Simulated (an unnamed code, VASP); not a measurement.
# ZnSiAs2 (I-42d): VASP beside the unnamed code

Wanted: the spread between two codes on one cell, functional and k mesh. The cell is taken from a series of runs on this material, whose earlier steps may have relaxed, scaled, displaced or heated it; both programs get it as it stands.

Method: plane waves, with VASP 6.6.1 beside it; PBEsol, in the unnamed code.

## (1) Set-up

The structure is tetragonal, space group I-42d (No. 122). Conventional cell: a = 5.607 Å, b = 5.607 Å, c = 10.939 Å, α = 90.00°, β = 90.00°, γ = 90.00°. Zn has 4 As at 2.45 Å nearest. Nearest to Si lie 4 As at 2.37 Å. As has 2 Si at 2.37 Å and 2 Zn at 2.45 Å nearest. Farther neighbours are not listed.

## (2) the unnamed code: relaxation of cell and atoms, PBEsol

The unnamed code runs on its default PAW (the set named soft_2) files.

The relaxed volume is the usual yardstick between codes: in a stiff, nearly cubic crystal its relative difference is about their pressure difference at one cell divided by the bulk modulus.

File input.yaml:

```yaml
crystal:
  lattice:
    - [-2.8034814, 2.8034814, 5.46934]
    - [2.8034814, -2.8034814, 5.46934]
    - [2.8034814, 2.8034814, -5.46934]
  atoms:
    - { symbol: Zn, position: [0.0, 0.0, 0.0] }
    - { symbol: Zn, position: [0.75, 0.25, 0.5] }
    - { symbol: Si, position: [0.5, 0.5, 0.0] }
    - { symbol: Si, position: [0.25, 0.75, 0.5] }
    - { symbol: As, position: [0.875, 0.86220828, 0.48720828] }
    - { symbol: As, position: [0.13779172, 0.625, 0.01279172] }
    - { symbol: As, position: [0.61220828, 0.125, 0.98720828] }
    - { symbol: As, position: [0.375, 0.38779172, 0.51279172] }
basis:
  ecutwfc: 420
  xc_grid: 2
hamiltonian:
  xc: pbesol
kpoints:
  mp_grid: { grid: [7, 7, 7] }
scf:
  occupations: { method: fermi_dirac, width: 0.01 }
  max_iter: 150
output:
  forces: true
  stress: true
relax:
  f_tol: 0.01
  max_steps: 60
  cell: {}
checkpoint:
  write: "../pbesol.run"
  compress: false
  write_wavefunctions: false
  write_every: 100000
```

The run is started by

```
> dft run input.yaml --threads 1 --pin off --max-ram 2355MiB --backend cpu --events-out ev --progress --plain --runs-dir out
```

Numbers of over 12 decimals in the logs are rounded to 6 here.

What it wrote:

```text
Engine: dft, aarch64-unknown-linux-gnu
Pseudopotentials: kind: paw
Pseudopotential: Zn, paw, valence charge 12, recommended cutoff 420 eV (normal), Zn.paw
Pseudopotential: Si, paw, valence charge 4, recommended cutoff 420 eV (normal), Si.paw
Pseudopotential: As, paw, valence charge 15, recommended cutoff 420 eV (normal), As.paw
Functional definition: PBEsol
  exchange = pbesol_x
  correlation = pbesol_c
Crystal: 8 atoms, lattice volume = 171.945 Å³
Basis set: ecut = 420 eV, 3387 PW (Γ), exchange–correlation on 96×96×96 points (8 copies of the dense FFT grid, shifted against one another)
Bands: 56, of which v1, the nominal top of the filled ones, is band 46 counted from 1 (45 counted from 0)
Symmetry: 8 space group operations
Space group: I-42d (ITA 122), of the structure as read, at distance tolerance 5.6e-5 Å
k-points: 40 of 343 (time reversal used)
Non-local potential: Zn, projectors of the file, l = 0: 2, l = 1: 2, l = 2: 3, l = 3: 1
Non-local potential: Si, projectors of the file, l = 0: 2, l = 1: 2, l = 2: 2
Non-local potential: As, projectors of the file, l = 0: 2, l = 1: 2, l = 2: 3, l = 3: 1
PAW form: soft (Blöchl's): semilocal exchange-correlation on the pseudo side does not see the compensation charge
PAW frozen core: Zn, regenerated for the run's functional, and the local potential with it (the file was generated under x = pbe(κ = 0.804, μ = 0.219515), c = pbe(β = 0.066725))
PAW frozen core: Si, regenerated for the run's functional, and the local potential with it (the file was generated under x = pbe(κ = 0.804, μ = 0.219515), c = pbe(β = 0.066725))
PAW frozen core: As, regenerated for the run's functional, and the local potential with it (the file was generated under x = pbe(κ = 0.804, μ = 0.219515), c = pbe(β = 0.066725))
PAW one-centre angular grid: Zn, 590 points (default); XC on 64 Gauss nodes
PAW one-centre angular grid: Si, 110 points (default); XC on 64 Gauss nodes
PAW one-centre angular grid: As, 590 points (default); XC on 64 Gauss nodes
Initial density: superposition of atomic densities (neutral atoms: chi_scale 0, normalization atom), corrected by the library's trained network
Initial wavefunctions: pseudopotential atomic-orbital guess
Functional: x = pbesol(κ = 0.804, μ = 0.123457), c = pbesol(β = 0.046)
SCF iter   1: F=—  HF=-27058.284271 eV  |F-HF|=—  |Δ(HF+E_count)|=         —  Δρ=3.07e-3  dr2=1.63e-2  ethr=1.77e-3  ⟨swp⟩=6.5  Hψ=8987  notcnv=0  defer=1
preconditioner: auto → Resta (q_TF=auto, 2.458 Å⁻¹)  ε∞=5.6  [insulator: Δε(μ)=1.042 eV  Ē_g=9.528 eV  σ=0.010 eV  W_gap=1.00  n_scr=36 (ndim 8)  ℏωp=20.4 eV  f_vac=0.028  D(μ)=0.00/eV (n_scr^D=0)  ε∞_Penn≈5.6]
SCF iter   2: F=—  HF=-27058.279027 eV  |F-HF|=—  |Δ(HF+E_count)|=   5.24e-3  Δρ=1.36e-3  dr2=5.21e-3  ethr=1.77e-5  ⟨swp⟩=2.2  Hψ=3721  notcnv=0  defer=152
SCF iter   3: F=—  HF=-27058.278349 eV  |F-HF|=—  |Δ(HF+E_count)|=   6.78e-4  Δρ=1.06e-3  dr2=1.96e-3  ethr=5.66e-6  ⟨swp⟩=2.0  Hψ=3205  notcnv=0  defer=152
SCF iter   4: F=—  HF=-27058.277957 eV  |F-HF|=—  |Δ(HF+E_count)|=   3.92e-4  Δρ=2.73e-4  dr2=1.75e-4  ethr=2.13e-6  ⟨swp⟩=2.0  Hψ=3210  notcnv=0  defer=152
SCF iter   5: F=—  HF=-27058.278005 eV  |F-HF|=—  |Δ(HF+E_count)|=   4.79e-5  Δρ=1.18e-4  dr2=2.56e-5  ethr=1.91e-7  ⟨swp⟩=2.0  Hψ=3077  notcnv=0  defer=152
SCF iter   6: F=—  HF=-27058.278000 eV  |F-HF|=—  |Δ(HF+E_count)|=   4.88e-6  Δρ=2.46e-5  dr2=7.33e-7  ethr=2.78e-8  ⟨swp⟩=2.0  Hψ=3128  notcnv=0  defer=152
SCF iter   7: F=-27058.278001 eV  HF=-27058.278001 eV  |F-HF|=3.68e-8  |Δ(HF+E_count)|=   1.12e-6  Δρ=5.15e-6  dr2=2.74e-8  ethr=1.09e-10  ⟨swp⟩=4.2  Hψ=7617  notcnv=0
SCF 1 converged in 7 iterations: F = -27058.278001 eV  dr2 = 2.74e-8
  greatest PAW one-centre occupation: 0.999 electrons in one spin orbital (limit 2), on the As atom at site 7 (counted from 0), in its partial waves of l = 2
relax step   1: F+E_penalty+E_count = -27058.27800119 eV  Δ(F+E_penalty+E_count) = +0.000e0 eV  max|allowed force component| = 1.135e-1 eV/Å  Δτ_max = 0.0000 Å  P = -0.645 GPa  Ω = 171.945 Å³  (7 SCF iters, dr2 threshold 1.00e-7 eV, accepted)
[...]
relax step   2: F+E_penalty+E_count = -27058.28401217 eV  Δ(F+E_penalty+E_count) = -6.011e-3 eV  max|allowed force component| = 2.714e-2 eV/Å  Δτ_max = 0.0091 Å  P = -0.135 GPa  Ω = 170.648 Å³  energy of the carried Pulay correction = +3.067e-4 eV  (5 SCF iters, dr2 threshold 8.00e-7 eV, accepted)
[...]
relax step   3: F+E_penalty+E_count = -27058.28449728 eV  Δ(F+E_penalty+E_count) = -4.851e-4 eV  max|allowed force component| = 2.118e-3 eV/Å  Δτ_max = 0.0029 Å  P = +0.015 GPa  Ω = 170.279 Å³  energy of the carried Pulay correction = +3.943e-4 eV  (5 SCF iters, dr2 threshold 7.36e-8 eV, accepted)
[...]
relax step   4: F+E_penalty+E_count = -27058.28412984 eV  Δ(F+E_penalty+E_count) = +3.674e-4 eV  max|allowed force component| = 2.127e-3 eV/Å  Δτ_max = 0.0000 Å  P = +0.014 GPa  Ω = 170.279 Å³  stress off target by 1.65e-2 GPa  SCF on the basis re-selected at this cell (its energy is not comparable with the rows above)  (6 SCF iters)
basis re-selected at this cell: Δ(F+E_penalty+E_count) = +3.674e-4 eV, ΔP = -0.001 GPa vs the last step (what re-selecting the basis moved, of the pressure what is left beyond the Pulay correction that the steps carried, after the strain that the cell walked since its last selection, with what the two solves' SCF thresholds leave and, on support functions, any second-order correction that the steps lacked; it is no m [...]
SCF converged after 6 iterations
Free energy (F): -27058.284130 eV
Harris-Foulkes:  -27058.284130 eV  (|F-HF|=4.73e-11)
Internal energy: -27058.284130 eV  (E = F + TS)
E sigma→0 (E₀):  -27058.284130 eV
Fermi energy:    8.480436 eV
--- Per-component energies (eV) ---
  E_band       = -990.785139
  E_kinetic    = 758.428869
  E_local      = -11734.501578  (includes V_loc(G=0)·N_el)
  E_nonlocal   = -1395.313550
  E_hartree    = 5883.000898
  E_xc         = -697.067664
  E_vxc        = -517.846492  (∫ρ·V_xc dr)
  E_paw        = -11748.352522  (= ΣΔE_a)
  E_vpaw       = 132.447069  (= ΣTr[D̂ρ^β])
  E_aug_tail   = -0.000689  (compensation charges beyond the density's cutoff)
  E_ewald      = -8130.001441
  E_core_change = 5.523546  (= ΣΔE_core)
  E_smearing   = -0.000000  (= −TS)
  E_closure    = -0.000000  (closes the sum)
  Σ components = -27058.284130   (vs F -27058.284130, Δ=0.00e0)
--- Forces (eV/Å), atoms counted from 1 ---
  atom   1  Zn     0.00000000     0.00000000     0.00000000
  atom   2  Zn     0.00000000    -0.00000000     0.00000000
  atom   3  Si     0.00000000     0.00000000     0.00000000
  atom   4  Si     0.00000000    -0.00000000     0.00000000
  atom   5  As     0.00212711    -0.00000000    -0.00000000
  atom   6  As    -0.00000000    -0.00212711    -0.00000000
  atom   7  As     0.00000000     0.00212711     0.00000000
  atom   8  As    -0.00212711    -0.00000000     0.00000000
  max |Σ_I F_I| component: 8.22e-17 eV/Å
--- Stress (GPa, compression-positive) ---
        0.016519      -0.000000       0.000000
       -0.000000       0.016519      -0.000000
        0.000000      -0.000000       0.009780
  P = ⅓ Tr σ = 0.0143 GPa (0.143 kbar)
--- Relaxed structure (3 steps of the walk, 3 accepted, 1 SCFs on fresh bases) ---
  F+E_penalty+E_count = -27058.28412984 eV   max|allowed force component| = 2.127e-3 eV/Å   (the final SCF, on the basis selected at the relaxed cell)
  cell:  # Å, volume = 170.2790 Å³
    - [-2.792965, 2.792965, 5.457206]
    - [2.792965, -2.792965, 5.457206]
    - [2.792965, 2.792965, -5.457206]
  atoms:
    - { symbol: Zn, position: [0, 0, 0] }
    - { symbol: Zn, position: [0.75, 0.250000, 0.500000] }
    - { symbol: Si, position: [0.5, 0.5, 0] }
    - { symbol: Si, position: [0.250000, 0.75, 0.500000] }
    - { symbol: As, position: [0.875000, 0.864352, 0.489352] }
    - { symbol: As, position: [0.135648, 0.625, 0.010648] }
    - { symbol: As, position: [0.614352, 0.125, 0.989352] }
    - { symbol: As, position: [0.375, 0.385648, 0.510648] }
```

Run time: 2.1 min. Hardware: 1 thread of Arm Neoverse V1, shared host.

## (3) VASP: relaxation of cell and atoms, PBEsol

The same cell, functional, mesh and smearing now go to VASP, with its own data sets.

Lines of VASP's logs that name or quote its potential files are left out.

File INCAR:

```
SYSTEM = ZnSiAs2
PREC = Accurate
ENCUT = 500
EDIFF = 1E-07
NELM = 120
ISMEAR = -1
SIGMA = 0.01
LREAL = .FALSE.
ALGO = Normal
GGA = PS
NBANDS = 34
LORBIT = 11
LWAVE = .FALSE.
LCHARG = .FALSE.
ISIF = 3
IBRION = 2
NSW = 80
EDIFFG = -0.005
LASPH = .TRUE.
GGA_COMPAT = .FALSE.
NELMIN = 4
EFERMI = MIDGAP
KPAR = 2
```

File POSCAR:

```
ZnSiAs2
1.0
   -2.8034810000      2.8034810000      5.4693400000
    2.8034810000     -2.8034810000      5.4693400000
    2.8034810000      2.8034810000     -5.4693400000
Zn Si As
2 2 4
Direct
    0.0000000000      0.0000000000      0.0000000000
    0.7500000000      0.2500000000      0.5000000000
    0.5000000000      0.5000000000      0.0000000000
    0.2500000000      0.7500000000      0.5000000000
    0.8750000000      0.8622083135      0.4872083135
    0.1377916865      0.6250000000      0.0127916865
    0.6122083135      0.1250000000      0.9872083135
    0.3750000000      0.3877916865      0.5127916865
```

File KPOINTS:

```
Automatic mesh
0
Gamma
7 7 7
0 0 0
```

Potentials, in the order of the species: Zn, Si and As (PBE family, release 64).

The run is started by

```
> mpirun -np 2 vasp_std
```

What it wrote:

```text
[banner, memory and clock lines left out]
running    2 mpi-ranks, on    1 nodes
 distrk:  each k-point on    1 cores,    2 groups
 distr:  one band on    1 cores,    1 groups

 POSCAR found type information on POSCAR ZnSiAs
 POSCAR found :  3 types and       8 ions
|                                                                             |
|               ----> ADVICE to this user running VASP <----                  |
|                                                                             |
|     You enforced a specific xc type in the INCAR file but a different       |
|     [... a line on the potential file left out ...]
|     I HOPE YOU KNOW WHAT YOU ARE DOING!                                     |
|                                                                             |

 LDA part: xc-table for (Slater+PW92), standard interpolation
 POSCAR, INCAR and KPOINTS ok, starting setup
 FFT: planning ... GRIDC
 FFT: planning ... GRID_SOFT
 FFT: planning ... GRID
 WAVECAR not read
 entering main loop
       N       E                     dE             d eps       ncg     rms          rms(c)
DAV:   1     0.308501075771E+03    0.30850E+03   -0.21770E+04  2720   0.147E+03
DAV:   2    -0.506773542131E+01   -0.31357E+03   -0.30126E+03  2884   0.319E+02
DAV:   3    -0.365647561290E+02   -0.31497E+02   -0.31047E+02  3284   0.104E+02
DAV:   4    -0.374326595587E+02   -0.86790E+00   -0.86475E+00  3172   0.168E+01
DAV:   5    -0.374447012929E+02   -0.12042E-01   -0.12029E-01  3386   0.201E+00    0.846E+00
DAV:   6    -0.365576179195E+02    0.88708E+00   -0.27955E+00  3574   0.394E+01    0.586E+00
DAV:   7    -0.364714657618E+02    0.86152E-01   -0.13396E+00  2942   0.764E+00    0.232E+00
DAV:   8    -0.364564774789E+02    0.14988E-01   -0.35978E-02  3402   0.117E+00    0.623E-01
DAV:   9    -0.364543067067E+02    0.21708E-02   -0.10244E-02  3518   0.146E+00    0.131E-01
DAV:  10    -0.364542391907E+02    0.67516E-04   -0.21728E-03  4084   0.647E-01    0.582E-02
DAV:  11    -0.364543026608E+02   -0.63470E-04   -0.34118E-04  3134   0.129E-01    0.293E-02
DAV:  12    -0.364543133279E+02   -0.10667E-04   -0.21092E-05  3286   0.290E-02    0.102E-02
DAV:  13    -0.364543149617E+02   -0.16338E-05   -0.68127E-06  2950   0.106E-02    0.360E-03
DAV:  14    -0.364543147910E+02    0.17071E-06   -0.12152E-06  3644   0.983E-03    0.113E-03
DAV:  15    -0.364543149260E+02   -0.13501E-06   -0.74976E-07  3838   0.723E-03    0.878E-04
DAV:  16    -0.364543148120E+02    0.11393E-06   -0.17367E-07  1570   0.557E-03    0.410E-04
DAV:  17    -0.364543148173E+02   -0.52642E-08   -0.74441E-08  1528   0.160E-03
   1 F= -.36454315E+02 E0= -.36454315E+02  d E =-.364543E+02
[...]
2 F= -.36457499E+02 E0= -.36457499E+02  d E =-.318406E-02
[...]
3 F= -.36457735E+02 E0= -.36457735E+02  d E =-.342024E-02
[...]
4 F= -.36458499E+02 E0= -.36458499E+02  d E =-.763992E-03
[...]
5 F= -.36458501E+02 E0= -.36458501E+02  d E =-.765760E-03
[...]
6 F= -.36458501E+02 E0= -.36458501E+02  d E =-.766085E-03
[...]
7 F= -.36458524E+02 E0= -.36458524E+02  d E =-.225386E-04
 trial-energy change:   -0.000023  1 .order   -0.000022   -0.000028   -0.000015
 step:   1.7807(harm=  2.2688)  dis= 0.00022  next Energy=   -36.458529 (dE=-0.280E-04)
 bond charge predicted
       N       E                     dE             d eps       ncg     rms          rms(c)
DAV:   1    -0.364585443587E+02   -0.20663E-04   -0.48808E-04  2864   0.136E-01    0.281E-02
DAV:   2    -0.364585368980E+02    0.74607E-05   -0.31195E-05  3460   0.825E-02    0.165E-02
DAV:   3    -0.364585327961E+02    0.41019E-05   -0.35015E-06  3390   0.313E-02    0.535E-03
DAV:   4    -0.364585325104E+02    0.28572E-06   -0.15202E-06  2942   0.103E-02    0.124E-03
DAV:   5    -0.364585324982E+02    0.12159E-07   -0.42795E-07  2118   0.951E-03
   8 F= -.36458532E+02 E0= -.36458532E+02  d E =-.313530E-04
 curvature:  -1.00 expect dE=-0.612E-05 dE for cont linesearch -0.182E-05
 trial: gam=-0.01123 g(F)=  0.108E-06 g(S)=  0.603E-05 ort = 0.715E-05 (trialstep = 0.120E+01)
 search vector abs. value=  0.598E-05
 reached required accuracy - stopping structural energy minimisation
```

Hardware: 2 MPI ranks of Intel Xeon Platinum 8488C (Sapphire Rapids), shared host.

(Part 1 of 2 ends here.)

[Lines on the potential files, build, host, timing and source positions are cut from VASP's logs without a mark.]

[Logs are printed without paths, hosts, clocks, repeated set-up lines and the standing remarks that a program may print on its own settings, such as how far it seeks lower states.]

[Hosts, paths, dates, database ids (printed as entryN), source tags and the programs' standing remarks are cut or masked in the printed files.]

[VASP runs that did not converge can be left out without a line of their own.]
